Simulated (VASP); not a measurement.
# Ba3PbO (P4mm) in VASP: single point with PBEsol

Aim: the single point of Ba3PbO with PBEsol.

All numbers are computed with VASP 6.6.1; they aren't measurements. Logs are shortened: lines on timing, memory, paths and dates and some standing lists are left out, and cuts for length are marked.

### 1 The cell of the first run

Symmetry: P4mm, No. 99, tetragonal system. The conventional cell has a = 5.459 Å, b = 5.459 Å, c = 5.459 Å, α = 90.00°, β = 90.00°, γ = 90.00°. Ba (site symmetry 2mm) has 2 O at 2.73 Å within 3.6 Å. Ba (site symmetry 4mm) has 2 O at 2.63 to 2.83 Å within 3.5 Å. Within 5.1 Å of Pb (site symmetry 4mm) lie 12 Ba at 3.86 Å and 8 O at 4.67 to 4.79 Å. O (site symmetry 4mm) has 6 Ba at 2.63 to 2.83 Å within 3.5 Å.

### 2 Single point, PBEsol (atom 5 (O) moved by (+0.000, -0.100) A along [1 1 0] and z)

INCAR

```
SYSTEM = Ba3PbO
  ALGO = Normal
  EDIFF = 1E-6
  ENCUT = 520
  GGA = PS
  ISIF = 2
  ISMEAR = 0
  LASPH = .True.
  LCHARG = .True.
  LELF = .True.
  LREAL = .False.
  LVHAR = .True.
  LWAVE = .False.
  NBANDS = 33
  NELM = 100
  PREC = Accurate
  SIGMA = 0.15
```

KPOINTS

```
k-points
0
Gamma
  10 10 10
  0 0 0
```

POSCAR

```
Ba3PbO
1.0
    5.4590000000      0.0000000000      0.0000000000
    0.0000000000      5.4590000000      0.0000000000
    0.0000000000      0.0000000000      5.4590000000
Ba Pb O
3 1 1
Direct
    0.0000000000      0.5000000000      0.5000000000
    0.5000000000      0.0000000000      0.5000000000
    0.5000000000      0.5000000000      0.0000000000
    0.0000000000      0.0000000000      0.0000000000
    0.5000000000      0.5000000000      0.4816816267
```

Potentials or basis: VASP PAW PBE potentials, release 64 (Ba_sv, Pb_d, O).

Run with:

```console
$ cat potpaw_PBE.64/Ba_sv/POTCAR potpaw_PBE.64/Pb_d/POTCAR potpaw_PBE.64/O/POTCAR > POTCAR
$ mpirun -np 1 vasp_std > vasp.out
```

OUTCAR:

```text
SYSTEM = Ba3PbO
   EDIFF = 1E-6
   ENCUT = 520
   GGA = PS
   ISIF = 2
   ISMEAR = 0
   LASPH = .True.
   LREAL = .False.
   NELM = 100
   PREC = Accurate

 ion  position               nearest neighbor table
   1  0.000  0.500  0.500-   5 2.73   5 2.73   4 3.86   2 3.86   3 3.86   4 3.86   2 3.86   4 3.86
                             4 3.86   2 3.86   3 3.86   3 3.86   3 3.86   2 3.86
   2  0.500  0.000  0.500-   5 2.73   5 2.73   4 3.86   1 3.86   3 3.86   4 3.86   1 3.86   3 3.86
                             3 3.86   3 3.86   1 3.86   4 3.86   4 3.86   1 3.86
   3  0.500  0.500  0.000-   5 2.63   5 2.83   4 3.86   1 3.86   1 3.86   2 3.86   2 3.86   2 3.86
                             4 3.86   2 3.86   1 3.86   4 3.86   1 3.86   4 3.86
   4  0.000  0.000  0.000-   1 3.86   2 3.86   3 3.86   1 3.86   2 3.86   1 3.86   3 3.86   1 3.86
                             2 3.86   3 3.86   2 3.86   3 3.86
   5  0.500  0.500  0.482-   3 2.63   2 2.73   1 2.73   2 2.73   1 2.73   3 2.83

  LATTYP: Found a simple cubic cell.
 ALAT       =     5.4590000000

  Lattice vectors:

 A1 = (   5.4590000000,   0.0000000000,   0.0000000000)
 A2 = (   0.0000000000,   5.4590000000,   0.0000000000)
 A3 = (   0.0000000000,   0.0000000000,   5.4590000000)

Analysis of symmetry for initial positions (statically):
=====================================================================
 Subroutine PRICEL returns:
 Original cell was already a primitive cell.

 Routine SETGRP: Setting up the symmetry group for a
 simple cubic supercell.

 Subroutine GETGRP returns: Found  8 space group operations
 (whereof  8 operations were pure point group operations)
 out of a pool of 48 trial point group operations.

The static configuration has the point symmetry C_4v.

Analysis of symmetry for dynamics (positions and initial velocities):
=====================================================================
 Subroutine PRICEL returns:
 Original cell was already a primitive cell.

 Routine SETGRP: Setting up the symmetry group for a
 simple cubic supercell.

 Subroutine GETGRP returns: Found  8 space group operations
 (whereof  8 operations were pure point group operations)
 out of a pool of 48 trial point group operations.

The dynamic configuration has the point symmetry C_4v.

 Subroutine INISYM returns: Found  8 space group operations
 (whereof  8 operations are pure point group operations),
 and found     1 'primitive' translations

----------------------------------------------------------------------------------------

                                     Primitive cell

  volume of cell :     162.6819

  direct lattice vectors                    reciprocal lattice vectors
     5.459000000  0.000000000  0.000000000     0.183183733  0.000000000  0.000000000
     0.000000000  5.459000000  0.000000000     0.000000000  0.183183733  0.000000000
     0.000000000  0.000000000  5.459000000     0.000000000  0.000000000  0.183183733

  length of vectors
     5.459000000  5.459000000  5.459000000     0.183183733  0.183183733  0.183183733

  position of ions in fractional coordinates (direct lattice)
     0.000000000  0.500000000  0.500000000
     0.500000000  0.000000000  0.500000000
     0.500000000  0.500000000  0.000000000
     0.000000000  0.000000000  0.000000000
     0.500000000  0.500000000  0.481681627

  ion indices of the primitive-cell ions
   primitive index   ion index
                 1           1
                 2           2
                 3           3
                 4           4
                 5           5

----------------------------------------------------------------------------------------

 KPOINTS: k-points

Automatic generation of k-mesh.
 Grid dimensions read from file:
 generate k-points for:   10   10   10

 Generating k-lattice:

  Cartesian coordinates                     Fractional coordinates (reciprocal lattice)
     0.018318373  0.000000000  0.000000000     0.100000000  0.000000000  0.000000000
     0.000000000  0.018318373  0.000000000     0.000000000  0.100000000  0.000000000
     0.000000000  0.000000000  0.018318373     0.000000000  0.000000000  0.100000000

  Length of vectors
     0.018318373  0.018318373  0.018318373

  Shift w.r.t. Gamma in fractional coordinates (k-lattice)
     0.000000000  0.000000000  0.000000000

 Subroutine IBZKPT returns following result:
 ===========================================

 Found    126 irreducible k-points:

 Following reciprocal coordinates:
            Coordinates               Weight
  0.000000  0.000000  0.000000      1.000000
  0.100000  0.000000  0.000000      4.000000
  0.000000  0.000000  0.100000      2.000000
  0.200000  0.000000  0.000000      4.000000
  0.000000  0.000000  0.200000      2.000000
  0.300000  0.000000  0.000000      4.000000
[... 16 lines left out ...]
  0.500000  0.100000  0.000000      4.000000
  0.000000  0.500000  0.100000      4.000000
 [... further k-points ...]
   k-points           NKPTS =    126   k-points in BZ     NKDIM =    126   number of bands    NBANDS=     33
   number of dos      NEDOS =    301   number of ions     NIONS =      5
   total plane-waves  NPLWV =  74088
   dimension x,y,z NGX =    42 NGY =   42 NGZ =   42
   dimension x,y,z NGXF=    84 NGYF=   84 NGZF=   84
   ions per type =               3   1   1
   NGX,Y,Z   is equivalent  to a cutoff of  12.79, 12.79, 12.79 a.u.
   NGXF,Y,Z  is equivalent  to a cutoff of  25.58, 25.58, 25.58 a.u.
 SYSTEM =  Ba3PbO
   PREC   = accura    normal or accurate (medium, high low for compatibility)
   ISTART =      0    job   : 0-new  1-cont  2-samecut
   ICHARG =      2    charge: 1-file 2-atom 10-const
   ISPIN  =      1    spin polarized calculation?
   LNONCOLLINEAR =      F non collinear calculations
   LSORBIT =      F    spin-orbit coupling
   LASPH  =      T    aspherical Exc in radial PAW
   ENCUT  =  520.0 eV  38.22 Ry    6.18 a.u.  10.15 10.15 10.15*2*pi/ulx,y,z
   NELM   =    100;   NELMIN=  2; NELMDL= -5     # of ELM steps
   EDIFF  = 0.1E-05   stopping-criterion for ELM
   LREAL  =      F    real-space projection
[... 7 lines left out ...]
   TEBEG  =    0.0;   TEEND  =   0.0 temperature during run
   PSTRESS=    0.0 pullay stress
   NELECT =      50.0000    total number of electrons
   NUPDOWN=      -1.0000    fix difference up-down
   EMIN   =  10.00;   EMAX   =-10.00  energy-range for DOS
   EFERMI =   0.00;   METHOD = LEGACY
   ISMEAR =     0;   SIGMA  =   0.15  broadening in eV -4-tet -1-fermi 0-gaus
   EFERMI_NEDOS =   21; number of points for ismear=-14 and -15
   IALGO  =     38    algorithm
   IMIX   =      4    mixing-type and parameters
     AMIX     =   0.40;   BMIX     =  1.00
     AMIX_MAG =   1.60;   BMIX_MAG =  1.00
  volume/ion in A,a.u.               =      32.54       219.57
  Fermi-wavevector in a.u.,A,eV,Ry     =   1.104804  2.087776 16.607148  1.220591
  Thomas-Fermi vector in A             =   2.241282
   LORBIT       =      0    0 simple, 1 ext, 2 COOP (PROOUT), +10 PAW based schemes
   GGA     = PS    functional components
   LHFCALC =     F    Hartree Fock is set to
   AEXX    =    0.0000 exact exchange contribution
   IVDW    =     0    specifies the selected vdW correction
   LEPSILON=     F    determine dielectric tensor
   LRPA    =     F    only Hartree local field effects (RPA)
 non-spin polarized calculation
 Gauss-broadening in eV      SIGMA  =   0.15
  energy-cutoff  :      520.00
  volume of cell :      162.68
 maximum number of plane-waves:      4416
 NGX is ok and might be reduce to    42
   NGX = 21   NGY = 21   NGZ = 21

 number of electron      50.0000001 magnetization

 Free energy of the ion-electron system (eV)
  ---------------------------------------------------
  ext. energy  EPLUGINS =         0.00000000
  ---------------------------------------------------
  free energy    TOTEN  =       -22.64523339 eV

  energy without entropy =      -22.64039766  energy(sigma->0) =      -22.64281552

 E-fermi :   3.7044     XC(G=0):  -9.2805

 val. band max:        3.6979226665   @ k =   0.1000   0.0000   0.0000
 cond. band min:       3.7161346563   @ k =   0.1000   0.0000   0.0000
 fundamental gap:      0.0182119899
 Fermi energy:         3.7044307500

 k-point     1 :       0.0000    0.0000    0.0000
  band No.  band energies     occupation
      1     -24.6804      2.00000
      2     -24.4233      2.00000
      3     -24.4088      2.00000
      4     -13.9064      2.00000
      5     -12.0557      2.00000
      6     -12.0557      2.00000
[... 25 lines left out ...]
     32       6.9213      0.00000
     33       7.2836      0.00000

 k-point     2 :       0.1000    0.0000    0.0000
  band No.  band energies     occupation
      1     -24.6746      2.00000
      2     -24.4277      2.00000
      3     -24.4098      2.00000
      4     -13.9313      2.00000
      5     -12.0570      2.00000
      6     -12.0569      2.00000
[... 25 lines left out ...]
     32       7.0143      0.00000
     33       7.2899      0.00000

 k-point     3 :       0.0000    0.0000    0.1000
  band No.  band energies     occupation
      1     -24.6748      2.00000
      2     -24.4232      2.00000
      3     -24.4141      2.00000
      4     -13.9314      2.00000
      5     -12.0570      2.00000
      6     -12.0570      2.00000
[... 25 lines left out ...]
     32       7.0170      0.00000
     33       7.1650      0.00000

 k-point     4 :       0.2000    0.0000    0.0000
  band No.  band energies     occupation
      1     -24.6580      2.00000
      2     -24.4424      2.00000
      3     -24.4109      2.00000
      4     -13.9935      2.00000
      5     -12.0604      2.00000
      6     -12.0603      2.00000
[... 25 lines left out ...]
     32       6.8369      0.00000
     33       7.2117      0.00000

 k-point     5 :       0.0000    0.0000    0.2000
  band No.  band energies     occupation
      1     -24.6590      2.00000
      2     -24.4293      2.00000
      3     -24.4230      2.00000
      4     -13.9939      2.00000
      5     -12.0604      2.00000
      6     -12.0604      2.00000
[... 604 lines left out ...]
 k-point    22 :       0.1000    0.0000    0.4000
  band No.  band energies     occupation
      1     -24.6072      2.00000
      2     -24.4750      2.00000
      3     -24.4265      2.00000
      4     -14.1468      2.00000
      5     -12.0678      2.00000
      6     -12.0669      2.00000
[... 25 lines left out ...]
     32       6.5772      0.00000
     33       7.4560      0.00000

 k-point    23 :       0.5000    0.1000    0.0000
  band No.  band energies     occupation
      1     -24.5862      2.00000
      2     -24.5069      2.00000
      3     -24.4152      2.00000
      4     -14.1661      2.00000
      5     -12.0690      2.00000
      6     -12.0677      2.00000
[... 25 lines left out ...]
     32       6.6307      0.00000
     33       6.9942      0.00000

 k-point    24 :       0.0000    0.5000    0.1000
  band No.  band energies     occupation
      1     -24.5863      2.00000
      2     -24.5069      2.00000
      3     -24.4151      2.00000
      4     -14.1663      2.00000
      5     -12.0689      2.00000
      6     -12.0678      2.00000
[... 25 lines left out ...]
     32       6.6842      0.00000
     33       6.9781      0.00000

 [... further k-points ...]
[... 5 lines left out ...]
  --------------------------------------------------------------------------------------
  -------------------------------------------------------------------------------------
  Total       -0.1777904     -0.1777904     -0.0133791      0.0000000      0.0000000      0.0000000
  in kB       -1.7509737     -1.7509737     -0.1317640      0.0000000      0.0000000      0.0000000
  external PRESSURE =      -1.2112371 kB  Pullay stress =       0.0000000 kB

 VOLUME and BASIS-vectors are now :
 -----------------------------------------------------------------------------
  energy-cutoff  :      520.00
  volume of cell :      162.68
      direct lattice vectors                 reciprocal lattice vectors
     5.459000000  0.000000000  0.000000000     0.183183733  0.000000000  0.000000000
     0.000000000  5.459000000  0.000000000     0.000000000  0.183183733  0.000000000
     0.000000000  0.000000000  5.459000000     0.000000000  0.000000000  0.183183733

 POSITION                                       TOTAL-FORCE (eV/Angst)
 -----------------------------------------------------------------------------------
      0.00000      2.72950      2.72950        -0.000000      0.000000     -0.045001
      2.72950      0.00000      2.72950        -0.000000      0.000000     -0.045001
      2.72950      2.72950      0.00000        -0.000000     -0.000000     -0.060471
      0.00000      0.00000      0.00000         0.000000     -0.000000     -0.025526
      2.72950      2.72950      2.62950        -0.000000      0.000000      0.175999
 -----------------------------------------------------------------------------------
    total drift:                                0.000000     -0.000000     -0.000136

  FREE ENERGIE OF THE ION-ELECTRON SYSTEM (eV)
  ---------------------------------------------------
  free  energy   TOTEN  =       -22.6452333943 eV

  energy  without entropy=      -22.6403976550  energy(sigma->0) =      -22.64281552
```

Run time: 5.5 min. Hardware: 1 thread of Intel Xeon 6975P-C (Granite Rapids), shared host; peak memory 0.7 GiB.

Results:

* Free energy: -22.6452 eV
* Pressure: -0.1 GPa
* Largest force: 0.176 eV/Å
* Band gap on the k mesh: zero (bands 25 and 26 overlap by 0.09 eV)

Forces on the atoms (eV/Å):
```
Ba   0.000  0.000 -0.045
Ba   0.000  0.000 -0.045
Ba   0.000  0.000 -0.060
Pb   0.000  0.000 -0.026
O    0.000  0.000  0.176
```

Caveat: the cell differs from its parent crystal (atom 5 (O) moved by (+0.000, -0.100) A along [1 1 0] and z); the PAW data sets were made with another functional, which shifts forces and pressure a little; spin-orbit coupling is left out, which moves the levels of the heavy elements.
